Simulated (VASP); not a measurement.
## AlN: quasiparticle gap against response cutoff ENCUTGW, fitted and tested on a withheld row

The database entry behind the starting cell differs from later determinations by our own check (inner coordinate u about 0.002 short), so it need not match the best structure at ambient conditions.

System: AlN, 2 Al and 2 N in the cell, space group P6_3mc. Cell as run: a = 3.113, b = 3.113, c = 4.981 Å, angles 90.0, 90.0, 120.0°, 4 atoms. From the study “GW on AlN”.

Method: GW series: G0W0 on PBE; plane waves and PAW (VASP 6.6.1). On a mesh this coarse the value is a test of cost more than a converged gap.

G0W0 on a 3x3x2 mesh.

Computed values, one withheld:

| response cutoff ENCUTGW (eV) | quasiparticle gap (eV) |
| --- | --- |
| 70 | 5.4082 |
| 85 | 5.5120 |
| 100 | 5.5949 |
| 120 | 5.6651 |
| 140 | 5.7149 |
| 165 | ? |
| 190 | 5.7858 |

Q: Choose a law, fit it, and give the withheld quasiparticle gap (response cutoff ENCUTGW = 165 eV).

**Law.** When bands and response cutoff rise together, quasiparticle energies approach their limit as one over the number of plane waves, that is as E^(−3/2); the lowest cutoffs, under 100 eV, are left out. In symbols, E_g = c0 + c1 w, w = 10³ E^(−3/2), with quasiparticle gap in eV.

**Fit.** Least squares on 4 rows: the means are 0.68656 for w and 5.69017 for the value; the sums about the means are Sxx = 0.203475 and Sxy = -0.0629118. So c1 = Sxy/Sxx = -0.309187 and c0 = 5.69017 − c1 × 0.68656 = 5.90245.

| response cutoff ENCUTGW (eV) | w | computed | fit | computed − fit |
| --- | --- | --- | --- | --- |
| 100 | 1 | 5.5949 | 5.59326 | 0.00164 |
| 120 | 0.76073 | 5.6651 | 5.66724 | -0.00214 |
| 140 | 0.60368 | 5.7149 | 5.71580 | -0.00090 |
| 190 | 0.38183 | 5.7858 | 5.78439 | 0.00141 |

The intercept, 5.902 eV, is the gap at a complete basis on this mesh, +117 meV from the dearest run.

**Prediction.** At response cutoff ENCUTGW = 165 eV, w = 0.47182, so the law predicts 5.75657 eV. The computed value is 5.7590 eV, 0.00243 above the prediction (under 0.1 % of it). The row lies between fitted rows, so this is an interpolation. The miss is 1.5 times the rms residual of the fit, 0.00159.

Measured cost of this study's runs, whether or not they are used above (VASP, PBE, AlN, 4 atoms, k-mesh 3×3×2, cutoff 450 eV), all on 8 MPI ranks of AMD EPYC 9R45 (Zen 5), shared host:

| run | bands | screening cutoff | runs | wall time |
| --- | --- | --- | --- | --- |
| SCF and bands | – | – | 1 | 4.2 s |
| empty bands | – | – | 7 | 2.2 to 2.6 s each |
| G0W0 | 56 | 70 eV | 1 | 2.2 s |
| G0W0 | 80 | 85 eV | 1 | 2.6 s |
| G0W0 | 96 | 100 eV | 1 | 3 s |
| G0W0 | 128 | 120 eV | 1 | 4 s |
| G0W0 | 160 | 140 eV | 1 | 4.6 s |
| G0W0 | 208 | 165 eV | 1 | 6.6 s |
| G0W0 | 256 | 190 eV | 1 | 8.6 s |

Each time is that of one step. Some steps read the files of earlier runs, which need not all be listed here.

[Hosts, paths, dates, database ids (printed as entryN), source tags and the programs' standing remarks are cut or masked in the printed files.]

[Pressures printed for these runs are not shown converged in the cutoff: they can be off by several GPa and have the wrong sign.]

[In band tables of VASP the shares of atoms and orbitals are scaled to a sum of 1 inside the atoms' spheres.]
